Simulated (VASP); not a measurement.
# Be3PbN (Pm-3m) in VASP: a series of runs

Runs on Be3PbN. Level: PBEsol. Tasks: single point, relaxation of cell and atoms.

Program: VASP 6.6.1. These are calculated values, not measurements. Logs are shortened: lines on timing, memory, paths and dates and some standing lists are left out, and cuts for length are marked.

## 1. The cell of the first run

The structure is cubic, space group Pm-3m (No. 221). The conventional cell has a = 3.763 Å, b = 3.763 Å, c = 3.763 Å, α = 90.00°, β = 90.00°, γ = 90.00°. Within 2.5 Å of Be (site symmetry 4/mmm) lie 2 N at 1.88 Å. Pb (site symmetry m-3m) has 12 Be at 2.66 Å and 8 N at 3.26 Å within 3.5 Å. Within 2.5 Å of N (site symmetry m-3m) lie 6 Be at 1.88 Å.

## 2. Single point, PBEsol

INCAR

```
ALGO = Normal
EDIFF = 1E-7
ENCUT = 520
GGA = PS
ISIF = 2
ISMEAR = 0
LASPH = T
LCHARG = F
LREAL = F
LWAVE = F
NBANDS = 20
NELM = 100
PREC = Accurate
SIGMA = 0.1
```

KPOINTS

```
k-points
0
Gamma
  6 6 6
```

POSCAR

```
Be3PbN
1.0
    3.7629319054      0.0000000000      0.0000000000
    0.0000000000      3.7629319054      0.0000000000
    0.0000000000      0.0000000000      3.7629319054
Be Pb N
3 1 1
Direct
    0.0000000000      0.5000000000      0.5000000000
    0.5000000000      0.0000000000      0.5000000000
    0.5000000000      0.5000000000      0.0000000000
    0.0000000000      0.0000000000      0.0000000000
    0.5000000000      0.5000000000      0.5000000000
```

Potentials or basis: VASP PAW PBE potentials, release 64 (Be, Pb_d, N).

The run is started by

```bash
> cat potpaw_PBE.64/Be/POTCAR potpaw_PBE.64/Pb_d/POTCAR potpaw_PBE.64/N/POTCAR > POTCAR
> mpirun -np 1 vasp_std > vasp.out
```

OUTCAR:

```text
EDIFF = 1E-7
   ENCUT = 520
   GGA = PS
   ISIF = 2
   ISMEAR = 0
   LASPH = T
   LREAL = F
   NELM = 100
   PREC = Accurate

 ion  position               nearest neighbor table
   1  0.000  0.500  0.500-   5 1.88   5 1.88   4 2.66   4 2.66   4 2.66   4 2.66
   2  0.500  0.000  0.500-   5 1.88   5 1.88   4 2.66   4 2.66   4 2.66   4 2.66
   3  0.500  0.500  0.000-   5 1.88   5 1.88   4 2.66   4 2.66   4 2.66   4 2.66
   4  0.000  0.000  0.000-   1 2.66   2 2.66   3 2.66   1 2.66   2 2.66   1 2.66   3 2.66   1 2.66
                             2 2.66   3 2.66   2 2.66   3 2.66
   5  0.500  0.500  0.500-   1 1.88   2 1.88   3 1.88   3 1.88   2 1.88   1 1.88

  LATTYP: Found a simple cubic cell.
 ALAT       =     3.7629319054

  Lattice vectors:

 A1 = (   3.7629319054,   0.0000000000,   0.0000000000)
 A2 = (   0.0000000000,   3.7629319054,   0.0000000000)
 A3 = (   0.0000000000,   0.0000000000,   3.7629319054)

Analysis of symmetry for initial positions (statically):
=====================================================================
 Subroutine PRICEL returns:
 Original cell was already a primitive cell.

 Routine SETGRP: Setting up the symmetry group for a
 simple cubic supercell.

 Subroutine GETGRP returns: Found 48 space group operations
 (whereof 48 operations were pure point group operations)
 out of a pool of 48 trial point group operations.

The static configuration has the point symmetry O_h .

Analysis of symmetry for dynamics (positions and initial velocities):
=====================================================================
 Subroutine PRICEL returns:
 Original cell was already a primitive cell.

 Routine SETGRP: Setting up the symmetry group for a
 simple cubic supercell.

 Subroutine GETGRP returns: Found 48 space group operations
 (whereof 48 operations were pure point group operations)
 out of a pool of 48 trial point group operations.

The dynamic configuration has the point symmetry O_h .

 Subroutine INISYM returns: Found 48 space group operations
 (whereof 48 operations are pure point group operations),
 and found     1 'primitive' translations

----------------------------------------------------------------------------------------

                                     Primitive cell

  volume of cell :      53.2818

  direct lattice vectors                    reciprocal lattice vectors
     3.762931905  0.000000000  0.000000000     0.265750225  0.000000000  0.000000000
     0.000000000  3.762931905  0.000000000     0.000000000  0.265750225  0.000000000
     0.000000000  0.000000000  3.762931905     0.000000000  0.000000000  0.265750225

  length of vectors
     3.762931905  3.762931905  3.762931905     0.265750225  0.265750225  0.265750225

  position of ions in fractional coordinates (direct lattice)
     0.000000000  0.500000000  0.500000000
     0.500000000  0.000000000  0.500000000
     0.500000000  0.500000000  0.000000000
     0.000000000  0.000000000  0.000000000
     0.500000000  0.500000000  0.500000000

  ion indices of the primitive-cell ions
   primitive index   ion index
                 1           1
                 2           2
                 3           3
                 4           4
                 5           5

----------------------------------------------------------------------------------------

 KPOINTS: k-points

Automatic generation of k-mesh.
 Grid dimensions read from file:
 generate k-points for:    6    6    6

 Generating k-lattice:

  Cartesian coordinates                     Fractional coordinates (reciprocal lattice)
     0.044291704  0.000000000  0.000000000     0.166666667  0.000000000  0.000000000
     0.000000000  0.044291704  0.000000000     0.000000000  0.166666667  0.000000000
     0.000000000  0.000000000  0.044291704     0.000000000  0.000000000  0.166666667

  Length of vectors
     0.044291704  0.044291704  0.044291704

  Shift w.r.t. Gamma in fractional coordinates (k-lattice)
     0.000000000  0.000000000  0.000000000

 Subroutine IBZKPT returns following result:
 ===========================================

 Found     20 irreducible k-points:

 Following reciprocal coordinates:
            Coordinates               Weight
  0.000000  0.000000  0.000000      1.000000
  0.166667  0.000000  0.000000      6.000000
  0.333333  0.000000  0.000000      6.000000
  0.500000  0.000000  0.000000      3.000000
  0.166667  0.166667  0.000000     12.000000
  0.333333  0.166667  0.000000     24.000000
[... 12 lines left out ...]
  0.500000  0.500000  0.333333      6.000000
  0.500000  0.500000  0.500000      1.000000
   k-points           NKPTS =     20   k-points in BZ     NKDIM =     20   number of bands    NBANDS=     20
   number of dos      NEDOS =    301   number of ions     NIONS =      5
   total plane-waves  NPLWV =  21952
   dimension x,y,z NGX =    28 NGY =   28 NGZ =   28
   dimension x,y,z NGXF=    56 NGYF=   56 NGZF=   56
   ions per type =               3   1   1
   NGX,Y,Z   is equivalent  to a cutoff of  12.37, 12.37, 12.37 a.u.
   NGXF,Y,Z  is equivalent  to a cutoff of  24.74, 24.74, 24.74 a.u.
 SYSTEM =  unknown system
   PREC   = accura    normal or accurate (medium, high low for compatibility)
   ISTART =      0    job   : 0-new  1-cont  2-samecut
   ICHARG =      2    charge: 1-file 2-atom 10-const
   ISPIN  =      1    spin polarized calculation?
   LNONCOLLINEAR =      F non collinear calculations
   LSORBIT =      F    spin-orbit coupling
   LASPH  =      T    aspherical Exc in radial PAW
   ENCUT  =  520.0 eV  38.22 Ry    6.18 a.u.   7.00  7.00  7.00*2*pi/ulx,y,z
   NELM   =    100;   NELMIN=  2; NELMDL= -5     # of ELM steps
   EDIFF  = 0.1E-06   stopping-criterion for ELM
   LREAL  =      F    real-space projection
   EDIFFG = 0.1E-05   stopping-criterion for IOM
   NSW    =      0    number of steps for IOM
   IBRION =     -1    ionic relax: 0-MD 1-quasi-New 2-CG
   NFREE  =      0    steps in history (QN), initial steepest desc. (CG)
   ISIF   =      2    stress and relaxation
   ISYM   =      2    0-nonsym 1-usesym 2-fastsym
   POTIM  = 0.5000    time-step for ionic-motion
   TEBEG  =    0.0;   TEEND  =   0.0 temperature during run
   PSTRESS=    0.0 pullay stress
   NELECT =      25.0000    total number of electrons
   NUPDOWN=      -1.0000    fix difference up-down
   EMIN   =  10.00;   EMAX   =-10.00  energy-range for DOS
   EFERMI =   0.00;   METHOD = LEGACY
   ISMEAR =     0;   SIGMA  =   0.10  broadening in eV -4-tet -1-fermi 0-gaus
   EFERMI_NEDOS =   21; number of points for ismear=-14 and -15
   IALGO  =     38    algorithm
   IMIX   =      4    mixing-type and parameters
     AMIX     =   0.40;   BMIX     =  1.00
     AMIX_MAG =   1.60;   BMIX_MAG =  1.00
  volume/ion in A,a.u.               =      10.66        71.91
  Fermi-wavevector in a.u.,A,eV,Ry     =   1.272121  2.403960 22.018203  1.618292
  Thomas-Fermi vector in A             =   2.405017
   LORBIT       =      0    0 simple, 1 ext, 2 COOP (PROOUT), +10 PAW based schemes
   GGA     = PS    functional components
   LHFCALC =     F    Hartree Fock is set to
   AEXX    =    0.0000 exact exchange contribution
   IVDW    =     0    specifies the selected vdW correction
   LEPSILON=     F    determine dielectric tensor
   LRPA    =     F    only Hartree local field effects (RPA)
 non-spin polarized calculation
 Gauss-broadening in eV      SIGMA  =   0.10
  energy-cutoff  :      520.00
  volume of cell :       53.28
 maximum number of plane-waves:      1472
 NGX is ok and might be reduce to    28
   NGX = 13   NGY = 13   NGZ = 13

 number of electron      25.0000010 magnetization

 Free energy of the ion-electron system (eV)
  ---------------------------------------------------
  ext. energy  EPLUGINS =         0.00000000
  ---------------------------------------------------
  free energy    TOTEN  =       -23.15687518 eV

  energy without entropy =      -23.14501159  energy(sigma->0) =      -23.15094339

 E-fermi :   9.0267     XC(G=0): -11.3986

 val. band max:        9.0109781681   @ k =   0.3333   0.1667   0.1667
 cond. band min:       9.3024360475   @ k =   0.5000   0.3333   0.1667
 fundamental gap:      0.2914578794
 Fermi energy:         9.0266813725

 k-point     1 :       0.0000    0.0000    0.0000
  band No.  band energies     occupation
      1      -8.1226      2.00000
      2      -8.1226      2.00000
      3      -7.9634      2.00000
      4      -7.9634      2.00000
      5      -7.9634      2.00000
      6      -7.4234      2.00000
[... 12 lines left out ...]
     19      14.7037      0.00000
     20      19.3875      0.00000

 k-point     2 :       0.1667    0.0000    0.0000
  band No.  band energies     occupation
      1      -8.1221      2.00000
      2      -8.0820      2.00000
      3      -7.9864      2.00000
      4      -7.9864      2.00000
      5      -7.9618      2.00000
      6      -7.3071      2.00000
[... 12 lines left out ...]
     19      15.4828      0.00000
     20      19.4737      0.00000

 k-point     3 :       0.3333    0.0000    0.0000
  band No.  band energies     occupation
      1      -8.1211      2.00000
      2      -8.0317      2.00000
      3      -8.0317      2.00000
      4      -8.0029      2.00000
      5      -7.9587      2.00000
      6      -7.0417      2.00000
[... 12 lines left out ...]
     19      16.6605      0.00000
     20      18.5998      0.00000

 k-point     4 :       0.5000    0.0000    0.0000
  band No.  band energies     occupation
      1      -8.1206      2.00000
      2      -8.0540      2.00000
      3      -8.0540      2.00000
      4      -7.9641      2.00000
      5      -7.9570      2.00000
      6      -6.8884      2.00000
[... 12 lines left out ...]
     19      16.0364      0.00000
     20      17.7574      0.00000

 k-point     5 :       0.1667    0.1667    0.0000
  band No.  band energies     occupation
      1      -8.1019      2.00000
      2      -8.0586      2.00000
      3      -8.0303      2.00000
      4      -7.9865      2.00000
      5      -7.9818      2.00000
      6      -7.1790      2.00000
[... 12 lines left out ...]
     19      15.6695      0.00000
     20      18.9369      0.00000

 k-point     6 :       0.3333    0.1667    0.0000
  band No.  band energies     occupation
      1      -8.1028      2.00000
      2      -8.0935      2.00000
      3      -8.0282      2.00000
      4      -7.9822      2.00000
      5      -7.9794      2.00000
      6      -6.9108      2.00000
[... 12 lines left out ...]
     19      15.5313      0.00000
     20      17.3018      0.00000

 k-point     7 :       0.5000    0.1667    0.0000
  band No.  band energies     occupation
      1      -8.1346      2.00000
      2      -8.0919      2.00000
      3      -8.0498      2.00000
      4      -7.9773      2.00000
      5      -7.9424      2.00000
      6      -6.7645      2.00000
[... 12 lines left out ...]
     19      16.3362      0.00000
     20      16.4755      0.00000
[... 185 lines left out ...]
 k-point    16 :       0.5000    0.5000    0.1667
  band No.  band energies     occupation
      1      -8.2774      2.00000
      2      -8.0601      2.00000
      3      -8.0601      2.00000
      4      -7.9918      2.00000
      5      -7.8388      2.00000
      6      -6.4882      2.00000
[... 12 lines left out ...]
     19      16.0905      0.00000
     20      17.1433      0.00000

 k-point    17 :       0.3333    0.3333    0.3333
  band No.  band energies     occupation
      1      -8.1774      2.00000
      2      -8.0867      2.00000
      3      -8.0867      2.00000
      4      -7.9129      2.00000
      5      -7.9129      2.00000
      6      -6.6017      2.00000
[... 12 lines left out ...]
     19      16.4459      0.00000
     20      17.6998      0.00000

 k-point    18 :       0.5000    0.3333    0.3333
  band No.  band energies     occupation
      1      -8.1855      2.00000
      2      -8.1088      2.00000
      3      -8.0836      2.00000
      4      -7.9112      2.00000
      5      -7.8632      2.00000
      6      -6.5845      2.00000
[... 12 lines left out ...]
     19      17.0184      0.00000
     20      17.9803      0.00000

 k-point    19 :       0.5000    0.5000    0.3333
  band No.  band energies     occupation
      1      -8.1812      2.00000
      2      -8.1052      2.00000
      3      -8.1052      2.00000
      4      -7.8862      2.00000
      5      -7.8351      2.00000
      6      -6.6035      2.00000
[... 12 lines left out ...]
     19      17.4493      0.00000
     20      17.5599      0.00000

 k-point    20 :       0.5000    0.5000    0.5000
  band No.  band energies     occupation
      1      -8.1274      2.00000
      2      -8.1274      2.00000
      3      -8.1274      2.00000
      4      -7.8333      2.00000
      5      -7.8333      2.00000
      6      -6.6670      2.00000
[... 12 lines left out ...]
     19      17.6806      0.00000
     20      18.2009      0.00000

------------------------ aborting loop because EDIFF is reached ----------------------------------------

  FORCE on cell =-STRESS in cart. coord.  units (eV):
  Direction    XX          YY          ZZ          XY          YZ          ZX
  --------------------------------------------------------------------------------------
  -------------------------------------------------------------------------------------
  Total        1.2546974      1.2546974      1.2546974     -0.0000000     -0.0000000     -0.0000000
  in kB       37.7285835     37.7285835     37.7285835     -0.0000000     -0.0000000     -0.0000000
  external PRESSURE =      37.7285835 kB  Pullay stress =       0.0000000 kB

 VOLUME and BASIS-vectors are now :
 -----------------------------------------------------------------------------
  energy-cutoff  :      520.00
  volume of cell :       53.28
      direct lattice vectors                 reciprocal lattice vectors
     3.762931905  0.000000000  0.000000000     0.265750225  0.000000000  0.000000000
     0.000000000  3.762931905  0.000000000     0.000000000  0.265750225  0.000000000
     0.000000000  0.000000000  3.762931905     0.000000000  0.000000000  0.265750225

 POSITION                                       TOTAL-FORCE (eV/Angst)
 -----------------------------------------------------------------------------------
      0.00000      1.88147      1.88147         0.000000      0.000000      0.000000
      1.88147      0.00000      1.88147         0.000000      0.000000      0.000000
      1.88147      1.88147      0.00000         0.000000      0.000000      0.000000
      0.00000      0.00000      0.00000         0.000000      0.000000      0.000000
      1.88147      1.88147      1.88147         0.000000      0.000000      0.000000
 -----------------------------------------------------------------------------------
    total drift:                                0.000000      0.000000      0.000000

  FREE ENERGIE OF THE ION-ELECTRON SYSTEM (eV)
  ---------------------------------------------------
  free  energy   TOTEN  =       -23.1568751774 eV

  energy  without entropy=      -23.1450115930  energy(sigma->0) =      -23.15094339
```

Wall time 20 s (1 thread of Oxide Virtual Turin-like, shared host); peak memory 0.13 GiB.

Results:

| Property | Result |
| --- | --- |
| Free energy | -23.1569 eV |
| Pressure | 3.8 GPa |
| Band gap on the k mesh | zero (an odd number of electrons rules out a gap without spin polarisation) |

Caveat: the cell stands under pressure; the PAW data sets were made with another functional, which shifts forces and pressure a little; spin-orbit coupling is left out, which moves the levels of the heavy elements.

## 3. Single point, PBEsol

This run uses another cell than the first one, of 10.96 Å³/atom.

INCAR

```
ALGO     = Normal         # electronic algorithm
EDIFF    = 1E-6           # SCF threshold, eV
ENCUT    = 520            # plane-wave cutoff, eV
GGA      = PS             # functional
ISIF     = 2              # what is computed and relaxed
ISMEAR   = 0              # smearing method
LASPH    = T              # aspherical terms in the spheres
LCHARG   = T              # write CHGCAR
LELF     = T              # ELF
LREAL    = F              # projectors in reciprocal space
LVHAR    = T            
LWAVE    = F              # write WAVECAR
NBANDS   = 20             # bands
NELM     = 60             # most SCF steps
PREC     = Accurate       # precision mode
SIGMA    = 0.1            # smearing width, eV
```

KPOINTS

```
k-points
0
Gamma
  10 10 10
```

Changes to POSCAR since step 2:

```diff
@@ -2,5 +2,5 @@
 1.0
-    3.7629319054      0.0000000000      0.0000000000
-    0.0000000000      3.7629319054      0.0000000000
-    0.0000000000      0.0000000000      3.7629319054
+    3.7979826019      0.0000000000      0.0000000000
+    0.0000000000      3.7979826019      0.0000000000
+    0.0000000000      0.0000000000      3.7979826019
 Be Pb N
```

Potentials or basis: VASP PAW PBE potentials, release 64 (Be, Pb_d, N).

The run is started by

```bash
> cat potpaw_PBE.64/Be/POTCAR potpaw_PBE.64/Pb_d/POTCAR potpaw_PBE.64/N/POTCAR > POTCAR
> mpirun -np 1 vasp_std > vasp.out
```

Wall time 40 s (1 thread of Oxide Virtual Turin-like, shared host); peak memory 0.16 GiB.

Results (log left out):

| Item | Value |
| --- | --- |
| Free energy | -23.1738 eV |
| Pressure | 0.2 GPa |
| Band gap on the k mesh | zero (an odd number of electrons rules out a gap without spin polarisation) |

Levels at points of the mesh, in eV from the Fermi level:
```tsv
k point	band 9	band 10	band 11	band 12	band 13	band 14	band 15	band 16	band 17	band 18
(0.00, 0.00, 0.00)	-6.44	-6.44	0.76	0.76	0.76	1.22	1.22	4.52	4.52	4.52
(0.50, 0.00, 0.00)	-5.53	-4.74	-3.71	-0.78	-0.78	2.01	2.79	4.58	4.58	6.41
(0.50, 0.50, 0.00)	-7.97	-5.24	-0.84	-0.84	1.22	2.45	2.45	2.56	2.86	6.38
(0.50, 0.50, 0.50)	-5.88	-5.88	-5.28	-5.28	-5.28	5.03	5.03	5.03	6.61	8.48
```

Caveat: the PAW data sets were made with another functional, which shifts forces and pressure a little; spin-orbit coupling is left out, which moves the levels of the heavy elements.

(Part 1 of 2 ends here.)

The gap in the log of VASP goes by the Fermi energy; the results here count the filled bands.